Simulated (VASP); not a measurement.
# YSb in VASP: further runs

YSb is run at these levels: r2SCAN; tasks: single point.

Everything below comes from runs of VASP 6.6.1. Logs are shortened: lines on timing, memory, paths and dates and some standing lists are left out, and cuts for length are marked.

### 1 The cell of the first run

The structure is cubic, space group Fm-3m (No. 225). The conventional cell has a = 5.881 Å, b = 5.881 Å, c = 5.881 Å, α = 90.00°, β = 90.00°, γ = 90.00°. Y (site symmetry m-3m) has 6 Sb at 2.94 Å within 3.9 Å. Within 3.9 Å of Sb (site symmetry m-3m) lie 6 Y at 2.94 Å.

### 2 Single point, r2SCAN (strain -0.050 along x and y, -0.050 along z)

POSCAR reads:

```
YSb
1.0
    0.0000000000      2.9402500000      2.9402500000
    2.9402500000      0.0000000000      2.9402500000
    2.9402500000      2.9402500000      0.0000000000
Y Sb
1 1
Direct
    0.5000000000      0.5000000000      0.5000000000
    0.0000000000      0.0000000000      0.0000000000
```

INCAR.step1 reads:

```
PREC = Accurate ; ENCUT = 520
ISMEAR = 0 ; SIGMA = 0.15
LREAL = False ; LASPH = True
NELM = 80 ; NBANDS = 15
GGA = PE ; ALGO = Normal
EDIFF = 1E-4 ; LWAVE = True
LCHARG = False
```

INCAR.step2 reads:

```
PREC = Accurate ; ENCUT = 520
EDIFF = 1E-6 ; ISMEAR = 0
SIGMA = 0.15 ; LREAL = False
LASPH = True ; NELM = 80
ALGO = Normal ; ISIF = 2
LWAVE = False ; LCHARG = False
METAGGA = R2SCAN ; LMIXTAU = True
NBANDS = 15 ; ISTART = 1
```

KPOINTS reads:

```
regular mesh
0
Gamma
  14 14 14
```

Potentials or basis: VASP PAW PBE potentials, release 64 (Y_sv, Sb).

Run with:

```sh
cat potpaw_PBE.64/Y_sv/POTCAR potpaw_PBE.64/Sb/POTCAR > POTCAR
cp INCAR.step1 INCAR
mpirun -np 1 vasp_std > vasp.out
cp INCAR.step2 INCAR
mpirun -np 1 vasp_std > vasp.out
```

OUTCAR:

```text
PREC = Accurate
   ENCUT = 520
   EDIFF = 1E-6
   ISMEAR = 0
   LREAL = False
   LASPH = True
   NELM = 80
   ISIF = 2
   METAGGA = R2SCAN
   ISTART = 1

 ion  position               nearest neighbor table
   1  0.500  0.500  0.500-   2 2.94   2 2.94   2 2.94   2 2.94   2 2.94   2 2.94
   2  0.000  0.000  0.000-   1 2.94   1 2.94   1 2.94   1 2.94   1 2.94   1 2.94

  LATTYP: Found a face centered cubic cell.
 ALAT       =     5.8805000000

  Lattice vectors:

 A1 = (   0.0000000000,   2.9402500000,   2.9402500000)
 A2 = (   2.9402500000,   0.0000000000,   2.9402500000)
 A3 = (   2.9402500000,   2.9402500000,   0.0000000000)

Analysis of symmetry for initial positions (statically):
=====================================================================
 Subroutine PRICEL returns:
 Original cell was already a primitive cell.

 Routine SETGRP: Setting up the symmetry group for a
 face centered cubic supercell.

 Subroutine GETGRP returns: Found 48 space group operations
 (whereof 48 operations were pure point group operations)
 out of a pool of 48 trial point group operations.

The static configuration has the point symmetry O_h .

Analysis of symmetry for dynamics (positions and initial velocities):
=====================================================================
 Subroutine PRICEL returns:
 Original cell was already a primitive cell.

 Routine SETGRP: Setting up the symmetry group for a
 face centered cubic supercell.

 Subroutine GETGRP returns: Found 48 space group operations
 (whereof 48 operations were pure point group operations)
 out of a pool of 48 trial point group operations.

The dynamic configuration has the point symmetry O_h .

 Subroutine INISYM returns: Found 48 space group operations
 (whereof 48 operations are pure point group operations),
 and found     1 'primitive' translations

----------------------------------------------------------------------------------------

                                     Primitive cell

  volume of cell :      50.8373

  direct lattice vectors                    reciprocal lattice vectors
     0.000000000  2.940250000  2.940250000    -0.170053567  0.170053567  0.170053567
     2.940250000  0.000000000  2.940250000     0.170053567 -0.170053567  0.170053567
     2.940250000  2.940250000  0.000000000     0.170053567  0.170053567 -0.170053567

  length of vectors
     4.158141427  4.158141427  4.158141427     0.294541418  0.294541418  0.294541418

  position of ions in fractional coordinates (direct lattice)
     0.500000000  0.500000000  0.500000000
     0.000000000  0.000000000  0.000000000

  ion indices of the primitive-cell ions
   primitive index   ion index
                 1           1
                 2           2

----------------------------------------------------------------------------------------

 KPOINTS: regular mesh

Automatic generation of k-mesh.
 Grid dimensions read from file:
 generate k-points for:   14   14   14

 Generating k-lattice:

  Cartesian coordinates                     Fractional coordinates (reciprocal lattice)
    -0.012146683  0.012146683  0.012146683     0.071428571  0.000000000  0.000000000
     0.012146683 -0.012146683  0.012146683     0.000000000  0.071428571  0.000000000
     0.012146683  0.012146683 -0.012146683     0.000000000  0.000000000  0.071428571

  Length of vectors
     0.021038673  0.021038673  0.021038673

  Shift w.r.t. Gamma in fractional coordinates (k-lattice)
     0.000000000  0.000000000  0.000000000

 Subroutine IBZKPT returns following result:
 ===========================================

 Found    104 irreducible k-points:

 Following reciprocal coordinates:
            Coordinates               Weight
  0.000000  0.000000  0.000000      1.000000
  0.071429  0.000000  0.000000      8.000000
  0.142857  0.000000  0.000000      8.000000
  0.214286  0.000000  0.000000      8.000000
  0.285714  0.000000  0.000000      8.000000
  0.357143  0.000000  0.000000      8.000000
[... 16 lines left out ...]
  0.214286  0.142857  0.000000     24.000000
  0.285714  0.142857  0.000000     24.000000
 [... further k-points ...]
   k-points           NKPTS =    104   k-points in BZ     NKDIM =    104   number of bands    NBANDS=     15
   number of dos      NEDOS =    301   number of ions     NIONS =      2
   total plane-waves  NPLWV =  32768
   dimension x,y,z NGX =    32 NGY =   32 NGZ =   32
   dimension x,y,z NGXF=    64 NGYF=   64 NGZF=   64
   ions per type =               1   1
   NGX,Y,Z   is equivalent  to a cutoff of  12.79, 12.79, 12.79 a.u.
   NGXF,Y,Z  is equivalent  to a cutoff of  25.59, 25.59, 25.59 a.u.
 SYSTEM =  unknown system
   PREC   = accura    normal or accurate (medium, high low for compatibility)
   ISTART =      1    job   : 0-new  1-cont  2-samecut
   ICHARG =      0    charge: 1-file 2-atom 10-const
   ISPIN  =      1    spin polarized calculation?
   LNONCOLLINEAR =      F non collinear calculations
   LSORBIT =      F    spin-orbit coupling
   LASPH  =      T    aspherical Exc in radial PAW
   ENCUT  =  520.0 eV  38.22 Ry    6.18 a.u.   7.73  7.73  7.73*2*pi/ulx,y,z
   NELM   =     80;   NELMIN=  2; NELMDL=  0     # of ELM steps
   EDIFF  = 0.1E-05   stopping-criterion for ELM
   LREAL  =      F    real-space projection
   EDIFFG = 0.1E-04   stopping-criterion for IOM
   NSW    =      0    number of steps for IOM
   IBRION =     -1    ionic relax: 0-MD 1-quasi-New 2-CG
   NFREE  =      0    steps in history (QN), initial steepest desc. (CG)
   ISIF   =      2    stress and relaxation
   ISYM   =      2    0-nonsym 1-usesym 2-fastsym
   POTIM  = 0.5000    time-step for ionic-motion
   TEBEG  =    0.0;   TEEND  =   0.0 temperature during run
   PSTRESS=    0.0 pullay stress
   NELECT =      16.0000    total number of electrons
   NUPDOWN=      -1.0000    fix difference up-down
   EMIN   =  10.00;   EMAX   =-10.00  energy-range for DOS
   EFERMI =   0.00;   METHOD = LEGACY
   ISMEAR =     0;   SIGMA  =   0.15  broadening in eV -4-tet -1-fermi 0-gaus
   EFERMI_NEDOS =   21; number of points for ismear=-14 and -15
   IALGO  =     38    algorithm
   IMIX   =      4    mixing-type and parameters
     AMIX     =   0.40;   BMIX     =  1.00
     AMIX_MAG =   1.60;   BMIX_MAG =  1.00
  volume/ion in A,a.u.               =      25.42       171.53
  Fermi-wavevector in a.u.,A,eV,Ry     =   1.113578  2.104357 16.871980  1.240056
  Thomas-Fermi vector in A             =   2.250164
   LORBIT       =      0    0 simple, 1 ext, 2 COOP (PROOUT), +10 PAW based schemes
   METAGGA = R2SCAN    functional components
   LHFCALC =     F    Hartree Fock is set to
   AEXX    =    0.0000 exact exchange contribution
   IVDW    =     0    specifies the selected vdW correction
   LEPSILON=     F    determine dielectric tensor
   LRPA    =     F    only Hartree local field effects (RPA)
 non-spin polarized calculation
 Gauss-broadening in eV      SIGMA  =   0.15
  energy-cutoff  :      520.00
  volume of cell :       50.84
 maximum number of plane-waves:      1387
   NGX = 15   NGY = 15   NGZ = 15

 number of electron      16.0000000 magnetization

 Free energy of the ion-electron system (eV)
  ---------------------------------------------------
  ext. energy  EPLUGINS =         0.00000000
  ---------------------------------------------------
  free energy    TOTEN  =       -48.43713582 eV

  energy without entropy =      -48.43401335  energy(sigma->0) =      -48.43557459

 E-fermi :   6.4199     XC(G=0): -10.8835

 val. band max:        6.4076050370   @ k =   0.4286   0.3571   0.0000
 cond. band min:       6.4201873738   @ k =  -0.0714   0.0714   0.0000
 fundamental gap:      0.0125823368
 Fermi energy:         6.4198605404

 k-point     1 :       0.0000    0.0000    0.0000
  band No.  band energies     occupation
      1     -37.4463      2.00000
      2     -16.8084      2.00000
      3     -16.8084      2.00000
      4     -16.8084      2.00000
      5      -4.4986      2.00000
      6       7.3882      0.00000
      7       7.3882      0.00000
      8       7.3882      0.00000
      9       7.7007      0.00000
     10       7.7007      0.00000
     11       7.7007      0.00000
     12       8.4407      0.00000
     13       8.4407      0.00000
     14      12.6285      0.00000
     15      13.5385      0.00000

 k-point     2 :       0.0714    0.0000    0.0000
  band No.  band energies     occupation
      1     -37.4457      2.00000
      2     -16.8195      2.00000
      3     -16.8086      2.00000
      4     -16.8086      2.00000
      5      -4.4257      2.00000
      6       6.5957      0.09734
      7       6.8093      0.00024
      8       6.8093      0.00024
      9       7.8584      0.00000
     10       7.8584      0.00000
     11       8.1728      0.00000
     12       9.0372      0.00000
     13       9.0372      0.00000
     14      12.9682      0.00000
     15      13.7519      0.00000

 k-point     3 :       0.1429    0.0000    0.0000
  band No.  band energies     occupation
      1     -37.4439      2.00000
      2     -16.8505      2.00000
      3     -16.8092      2.00000
      4     -16.8091      2.00000
      5      -4.2128      2.00000
      6       5.5027      2.00000
      7       6.0634      1.99922
      8       6.0634      1.99922
      9       8.0840      0.00000
     10       8.0840      0.00000
     11       8.4831      0.00000
     12      10.0754      0.00000
     13      10.0754      0.00000
     14      13.7616      0.00000
     15      14.3091      0.00000

 k-point     4 :       0.2143    0.0000    0.0000
  band No.  band energies     occupation
      1     -37.4413      2.00000
      2     -16.8945      2.00000
      3     -16.8100      2.00000
      4     -16.8100      2.00000
      5      -3.8776      2.00000
      6       4.3841      2.00000
      7       5.4135      2.00000
      8       5.4135      2.00000
      9       8.4254      0.00000
     10       8.4254      0.00000
     11       8.6854      0.00000
     12      11.2134      0.00000
     13      11.2135      0.00000
     14      14.1335      0.00000
     15      15.1272      0.00000
[... 307 lines left out ...]
 k-point    22 :       0.1429    0.1429    0.0000
  band No.  band energies     occupation
      1     -37.4430      2.00000
      2     -16.8418      2.00000
      3     -16.8208      2.00000
      4     -16.8208      2.00000
      5      -4.1372      2.00000
      6       4.9014      2.00000
      7       6.3041      1.72504
      8       6.3041      1.72503
      9       7.1899      0.00000
     10       8.6093      0.00000
     11       9.3144      0.00000
     12       9.3144      0.00000
     13      10.2930      0.00000
     14      14.5256      0.00000
     15      14.5710      0.00000

 k-point    23 :       0.2143    0.1429    0.0000
  band No.  band energies     occupation
      1     -37.4410      2.00000
      2     -16.8701      2.00000
      3     -16.8260      2.00000
      4     -16.8216      2.00000
      5      -3.9143      2.00000
      6       4.2578      2.00000
      7       5.7764      2.00000
      8       5.9508      1.99999
      9       7.2605      0.00000
     10       8.7424      0.00000
     11       9.5957      0.00000
     12       9.9942      0.00000
     13      10.9595      0.00000
     14      15.0252      0.00000
     15      15.2925      0.00000

 k-point    24 :       0.2857    0.1429    0.0000
  band No.  band energies     occupation
      1     -37.4385      2.00000
      2     -16.9104      2.00000
      3     -16.8293      2.00000
      4     -16.8219      2.00000
      5      -3.5942      2.00000
      6       3.6011      2.00000
      7       5.0885      2.00000
      8       5.4738      2.00000
      9       7.5660      0.00000
     10       9.0808      0.00000
     11       9.7673      0.00000
     12      10.8109      0.00000
     13      11.9386      0.00000
     14      14.3749      0.00000
     15      15.7619      0.00000

 [... further k-points ...]
[... 5 lines left out ...]
  --------------------------------------------------------------------------------------
  -------------------------------------------------------------------------------------
  Total        4.5491559      4.5491559      4.5491559      0.0000000      0.0000000     -0.0000000
  in kB      143.3701137    143.3701137    143.3701137      0.0000000      0.0000000     -0.0000000
  external PRESSURE =     143.3701137 kB  Pullay stress =       0.0000000 kB

 VOLUME and BASIS-vectors are now :
 -----------------------------------------------------------------------------
  energy-cutoff  :      520.00
  volume of cell :       50.84
      direct lattice vectors                 reciprocal lattice vectors
     0.000000000  2.940250000  2.940250000    -0.170053567  0.170053567  0.170053567
     2.940250000  0.000000000  2.940250000     0.170053567 -0.170053567  0.170053567
     2.940250000  2.940250000  0.000000000     0.170053567  0.170053567 -0.170053567

 POSITION                                       TOTAL-FORCE (eV/Angst)
 -----------------------------------------------------------------------------------
      2.94025      2.94025      2.94025        -0.000000      0.000000      0.000000
      0.00000      0.00000      0.00000         0.000000     -0.000000     -0.000000
 -----------------------------------------------------------------------------------
    total drift:                               -0.000000     -0.000000      0.000000

  FREE ENERGIE OF THE ION-ELECTRON SYSTEM (eV)
  ---------------------------------------------------
  free  energy   TOTEN  =       -48.4371358192 eV

  energy  without entropy=      -48.4340133529  energy(sigma->0) =      -48.43557459
```

Wall time 4.2 min (1 thread of Intel Xeon Platinum 8259CL at 2.50GHz (Skylake/Cascade Lake), shared host); peak memory 0.26 GiB.

What came out:

```
Free energy            : -48.4371 eV
Pressure               : 14.3 GPa
Band gap on the k mesh : zero (band 8 reaches 7.39 eV, above the bottom of band 9 at 5.79 eV)
```

Caveat: the cell differs from its parent crystal (strain -0.050 along x and y, -0.050 along z); the PAW data sets were made with another functional, which shifts forces and pressure a little; spin-orbit coupling is left out, which moves the levels of the heavy elements.

(Part 1 of 2 ends here.)
